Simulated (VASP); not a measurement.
# Dynamics of ZrC at finite temperature, part 3 of 3

How do the atoms of ZrC move at these temperatures? The start is a cell from a database of measured crystal structures.

VASP 6.6.1; PBE with D3(BJ); plane waves and PAW (Zr_sv, C).

So far. Step 2 (Relax the host): The run ended after 3 ionic steps, 0.023 eV below its first step, once forces and stress met EDIFFG = -0.02.

The database entry behind the starting cell differs from later determinations by our own check (an axis about 0.7 % long against later determinations), so it need not match the best structure at ambient conditions.

## Step 3: Molecular dynamics (continued)

Parts of OUTCAR (step 3):

```text
 Found      8 irreducible k-points:

   k-points           NKPTS =      8   k-points in BZ     NKDIM =      8   number of bands    NBANDS=    120

   dimension x,y,z NGX =    30 NGY =   30 NGZ =   48
   dimension x,y,z NGXF=    60 NGYF=   60 NGZF=   96

   ENCUT  =  340.0 eV  24.99 Ry    5.00 a.u.   9.94  9.94 14.91*2*pi/ulx,y,z

   NELECT =     192.0000    total number of electrons

 Edisp (eV)   -9.76083

 E-fermi :   9.8417

 k-point     1 :       0.0000    0.0000    0.0000
  band No.  band energies     occupation
    ...
     90       8.8281      2.00000
     91       8.8986      2.00000
     92       9.0487      2.00000
     93       9.8281      1.11274
     94       9.8534      0.90379
     95      10.6985      0.00000
     96      10.7662      0.00000
     97      11.0524      0.00000
     98      11.8161      0.00000
     99      11.9753      0.00000
    ...

 k-point     2 :       0.5000    0.0000    0.0000
  band No.  band energies     occupation
    ...
     93       8.4149      2.00000
     94       8.5337      2.00000
     95       9.2302      1.99992
     96       9.2826      1.99981
     97       9.7186      1.77033
     98      10.0949      0.02962
     99      12.0692      0.00000
    100      12.2439      0.00000
    101      12.5129      0.00000
    102      12.6504      0.00000
    ...

 Edisp (eV)   -9.76082

  Total       0.69165    -0.37802    -1.17605    -2.40478     1.58261     2.27162
  in kB       3.61596    -1.97631    -6.14845   -12.57229     8.27397    11.87615
  external pressure =       -1.50 kB  Pullay stress =        0.00 kB

  energy-cutoff  :      340.00
  volume of cell :      306.46
      direct lattice vectors                 reciprocal lattice vectors
     0.000000000  4.674659683  4.674659683    -0.106959658  0.106959658  0.106959658
     4.674659683  0.000000000  4.674659683     0.106959658 -0.106959658  0.106959658
     7.011989525  7.011989525  0.000000000     0.071306439  0.071306439 -0.071306439

 POSITION                                       TOTAL-FORCE (eV/Angst)
 -----------------------------------------------------------------------------------
      2.32368      2.32393      2.46332         1.221776      0.286894     -1.459759
      4.60260      4.66879      2.30826         0.557768      0.281168      0.938222
      6.91089      6.98104      2.41139         1.985167      0.495057     -1.870075
      4.73677      2.43999      4.65258        -0.281082     -0.844184      1.076674
      7.06241      4.69858      4.52076        -1.160395      0.148550      2.462296
      9.38616      6.96067      4.56488         0.293316      0.924784      2.573008
      2.24297      4.64767      4.72645         1.792107      0.552019      0.249497
      4.65159      7.03616      4.68960        -0.601297     -0.469839      0.609910
      6.93437      9.22465      4.66308         1.400250      2.463379      0.247871
      4.78275      4.69429      7.07067        -0.613815     -0.257943     -0.923671
      7.08451      7.06518      6.95688        -0.855217     -1.000998      1.026162
      9.36395      9.35097      7.02002         0.540569     -0.287956     -0.924164
      0.05210      4.63194      4.61439        -0.664230      0.375276      0.903984
      7.03382      2.54468      4.74886        -0.076619     -2.023691     -0.801225
      4.61838      4.67925      0.10101         0.520638     -0.223401     -1.615445
      9.34718     11.55594      7.13200        -0.070316      1.167223     -1.785335
      4.71869      6.92550      7.05934        -0.122135      1.287122     -0.507871
      6.81445      4.64548      2.24550         2.195061      0.410706      0.865987
      0.19011      2.34409      2.33416        -2.493081     -0.318442      0.019077
      2.42584      4.73717      2.41062        -1.519223     -0.380606     -0.317570
      4.76654      7.09168      2.33691        -1.472682     -0.843664      0.124644
      9.41282      9.30979      4.72472        -0.550715      0.462534     -0.145772
      4.57760      4.79902      4.71637         0.915450     -1.217908     -0.293731
      7.09604      7.06785      4.68739        -0.942217     -0.989631     -0.450058
 -----------------------------------------------------------------------------------
    total drift:                               -0.000923     -0.003551      0.002657

  FREE ENERGIE OF THE ION-ELECTRON SYSTEM (eV)
  ---------------------------------------------------
  free  energy   TOTEN  =      -240.0918809690 eV

  energy  without entropy=     -240.0043383255  energy(sigma->0) =     -240.04810965

[... 7 further parts left out ...]
```

CONTCAR:

```
ZrC
   1.00000000000000
     0.0000000000000000    4.6746596833999998    4.6746596833999998
     4.6746596833999998    0.0000000000000000    4.6746596833999998
     7.0119895250999997    7.0119895250999997    0.0000000000000000
  Zr              C
    12    12
Direct
     0.2635014221413861    0.2634499111477189    0.1557540816328138
     0.2539705945940157    0.2398115565492245    0.4965152071923926
     0.2654254625103397    0.2504176194807730    0.8186362154612088
     0.2519754171353589    0.7433004234027969    0.1799901297825737
     0.2307050525021324    0.7363737811713120    0.5162747267427799
     0.2288286844240728    0.7476879490497773    0.8401281720956089
     0.7627446730141125    0.2483335841431598    0.1543207345698543
     0.7566521847805964    0.2465447181848244    0.4990128934053851
     0.7437289445477916    0.2537941105261594    0.8197349585484339
     0.7468159099536421    0.7657380181167349    0.1715891549706028
     0.7420385130706305    0.7461731185331451    0.5128936362389929
     0.7494701869074131    0.7522466796180057    0.8339220595846469
    -0.0165879538954216    0.0036957837770792    0.0049656416311603
     0.0277802414770024   -0.0119067015493921    0.3443840180548542
     0.0173144484817954    0.0042930671467517    0.6557782827499223
    -0.0009158874506985    0.5265895032149002   -0.0180307970297369
    -0.0088958083465208    0.5190240753833881    0.3269293910161134
     0.0081852452982526    0.4721702518116955    0.6570486323027621
     0.4800494532083681    0.0192719349427491    0.0142640654323242
     0.5050584083677883    0.0106194233209717    0.3388757976189904
     0.4986515497229703    0.0012593533557042    0.6789307985354162
     0.4943352875920867    0.5163745920572520   -0.0018603135470850
     0.5281440337530741    0.4807783840770224    0.3323057715252031
     0.4983468775430487    0.5043767505525301    0.6757356443691197
```

The trajectory, sampled:

| time (fs) | T (K) | potential (meV/atom) |
| --- | --- | --- |
| 1.0 | 700 | 0.0 |
| 11.0 | 399 | 37.7 |
| 21.0 | 230 | 60.5 |
| 31.0 | 395 | 45.4 |
| 41.0 | 286 | 66.2 |
| 51.0 | 187 | 82.1 |
| 61.0 | 473 | 51.4 |
| 71.0 | 671 | 34.6 |
| 80.0 | 539 | 57.0 |
| 90.0 | 531 | 64.2 |
| 100.0 | 722 | 49.1 |
| 110.0 | 596 | 72.9 |
| 120.0 | 441 | 98.2 |
| 130.0 | 628 | 83.1 |
| 140.0 | 591 | 96.9 |
| 150.0 | 506 | 114.6 |

Mean square displacement at the end: Zr 0.013 Å², C 0.023 Å².

Positions (Å) and forces (eV/Å) at 150.0 fs:

```xyz
24
Lattice="0.000 4.675 4.675 4.675 0.000 4.675 7.012 7.012 0.000" Properties=species:S:1:pos:R:3:forces:R:3 pbc="T T T"
Zr    2.324    2.324    2.463    1.222    0.287   -1.460
Zr    4.603    4.669    2.308    0.558    0.281    0.938
Zr    6.911    6.981    2.411    1.985    0.495   -1.870
Zr    4.737    2.440    4.653   -0.281   -0.844    1.077
Zr    7.062    4.699    4.521   -1.160    0.149    2.462
Zr    9.386    6.961    4.565    0.293    0.925    2.573
Zr    2.243    4.648    4.726    1.792    0.552    0.249
Zr    4.652    7.036    4.690   -0.601   -0.470    0.610
Zr    6.934    9.225    4.663    1.400    2.463    0.248
Zr    4.783    4.694    7.071   -0.614   -0.258   -0.924
Zr    7.085    7.065    6.957   -0.855   -1.001    1.026
Zr    9.364    9.351    7.020    0.541   -0.288   -0.924
C     0.052    4.632    4.614   -0.664    0.375    0.904
C     7.034    2.545    4.749   -0.077   -2.024   -0.801
C     4.618    4.679    0.101    0.521   -0.223   -1.615
C     9.347   11.556    7.132   -0.070    1.167   -1.785
C     4.719    6.926    7.059   -0.122    1.287   -0.508
C     6.814    4.645    2.245    2.195    0.411    0.866
C     0.190    2.344    2.334   -2.493   -0.318    0.019
C     2.426    4.737    2.411   -1.519   -0.381   -0.318
C     4.767    7.092    2.337   -1.473   -0.844    0.125
C     9.413    9.310    4.725   -0.551    0.463   -0.146
C     4.578    4.799    4.716    0.915   -1.218   -0.294
C     7.096    7.068    4.687   -0.942   -0.990   -0.450
```

Numbers from this step:

```
electronic cycles                          : 731
electrons                                  : 192
mean temperature over the second half      : 571.8 K
mean potential energy over the second half : -10.04 eV/atom
```

Second half of the stage. Table of pair distribution g(r) by r; read off at these points:

| r (Å) | Zr-Zr | Zr-C | C-C |
| --- | --- | --- | --- |
| 0.04 | 0 | 0 | 0 |
| 0.21 | 0 | 0 | 0 |
| 0.39 | 0 | 0 | 0 |
| 0.56 | 0 | 0 | 0 |
| 0.64 | 0 | 0 | 0 |
| 0.81 | 0 | 0 | 0 |
| 0.99 | 0 | 0 | 0 |
| 1.16 | 0 | 0 | 0 |
| 1.33 | 0 | 0 | 0 |
| 1.50 | 0 | 0 | 0 |
| 1.67 | 0 | 0 | 0 |
| 1.84 | 0 | 0 | 0 |
| 1.93 | 0 | 0 | 0 |
| 2.10 | 0 | 0.33 | 0 |
| 2.27 | 0 | 7.47 | 0 |
| 2.44 | 0 | 3.82 | 0 |
| 2.61 | 0 | 0.137 | 0 |
| 2.79 | 0 | 0 | 0 |
| 2.96 | 0 | 0 | 0 |
| 3.04 | 0.101 | 0 | 0.202 |
| 3.21 | 5.38 | 0 | 6.24 |
| 3.30 | 12.5 | 0 | 9.87 |
| 3.39 | 6.09 | 0 | 6.87 |
| 3.56 | 0.123 | 0 | 0.164 |
| 3.73 | 0 | 0.019 | 0 |
| 3.90 | 0 | 1.38 | 0 |
| 4.07 | 0 | 4.15 | 0 |
| 4.16 | 0 | 1.96 | 0 |
| 4.33 | 0 | 0.047 | 0.017 |
| 4.50 | 0.596 | 0 | 0.395 |
| 4.67 | 2.53 | 0 | 2.54 |
| 4.84 | 0.439 | 0 | 0.448 |
| 5.01 | 0 | 0.707 | 0.008 |
| 5.19 | 0 | 7.32 | 0 |
| 5.36 | 0 | 2.73 | 0.029 |
| 5.44 | 0.088 | 0.472 | 0.14 |
| 5.61 | 2.77 | 0.003 | 3.17 |
| 5.70 | 6.90 | 0 | 5.74 |
| 5.79 | 4.88 | 0 | 4.79 |
| 5.96 | 0.372 | 0 | 0.583 |

From every step, with the plain mean of all displacements taken off; figures from the saved frames alone differ a little. Mean square displacement against time:

| time (fs) | Zr (Å²) | C (Å²) |
| --- | --- | --- |
| 5 | 5.0e-4 | 0.003 |
| 10 | 0.002 | 0.0092 |
| 15 | 0.0041 | 0.0132 |
| 20 | 0.0063 | 0.0116 |
| 25 | 0.0084 | 0.0061 |
| 30 | 0.0101 | 0.0016 |
| 35 | 0.0113 | 0.0022 |
| 40 | 0.0119 | 0.0077 |
| 45 | 0.0119 | 0.0142 |
| 50 | 0.0113 | 0.0174 |
| 55 | 0.01 | 0.0153 |
| 60 | 0.0083 | 0.01 |
| 65 | 0.0065 | 0.0056 |
| 70 | 0.0049 | 0.0053 |
| 75 | 0.004 | 0.0092 |
| 80 | 0.0036 | 0.0141 |
| 85 | 0.0038 | 0.0164 |
| 90 | 0.0043 | 0.0148 |
| 95 | 0.0051 | 0.0109 |
| 100 | 0.0062 | 0.0082 |
| 105 | 0.0078 | 0.009 |
| 110 | 0.0099 | 0.0124 |
| 115 | 0.0122 | 0.0148 |
| 120 | 0.0142 | 0.0139 |
| 125 | 0.0155 | 0.0106 |
| 130 | 0.016 | 0.0087 |
| 135 | 0.0159 | 0.0111 |
| 140 | 0.0153 | 0.0168 |
| 145 | 0.0146 | 0.0215 |

## Step 4: Outcome

```yaml
stage_1_nhc_700_to_700_k: mean temperature over the second half 572 K
```

**Reading.** Over the second half of the last stage the temperature averages 572 K, against a target of 700 K at its end. The stage lasts 149 fs, and over its second half the mean square displacements average 0.010 Å² for Zr and 0.013 Å² for C. In the last stage all atoms vibrate about fixed places. The run is short and the cell small, so averages carry sampling noise and a crystal can overheat past its melting point. The potential energy still drifts in the second half, so the averages are not those of equilibrium. The mean temperature lies 18 % under its target: the short run had not settled, so its averages are not those of equilibrium. Pair distances beyond half the cell's width count periodic images.

Run times and hardware (VASP, PBE+D3(BJ), ZrC), all on 4 MPI ranks of Intel Xeon 6975P-C (Granite Rapids), shared host:

| run | atoms | k-mesh | cutoff | wall time |
| --- | --- | --- | --- | --- |
| cell relaxation | 2 | 7×7×7 | 520 eV | 6.6 s |
| dynamics of 150 steps | 24 | 2×2×2 | 340 eV | 21 min |

[Lines on the potential files, build, host, timing and source positions are cut from VASP's logs without a mark.]

[Logs are printed without paths, hosts, clocks, repeated set-up lines and the standing remarks that a program may print on its own settings, such as how far it seeks lower states.]

[Hosts, paths, dates, database ids (printed as entryN), source tags and the programs' standing remarks are cut or masked in the printed files.]

[Runs that stopped without an error message from VASP are left out.]
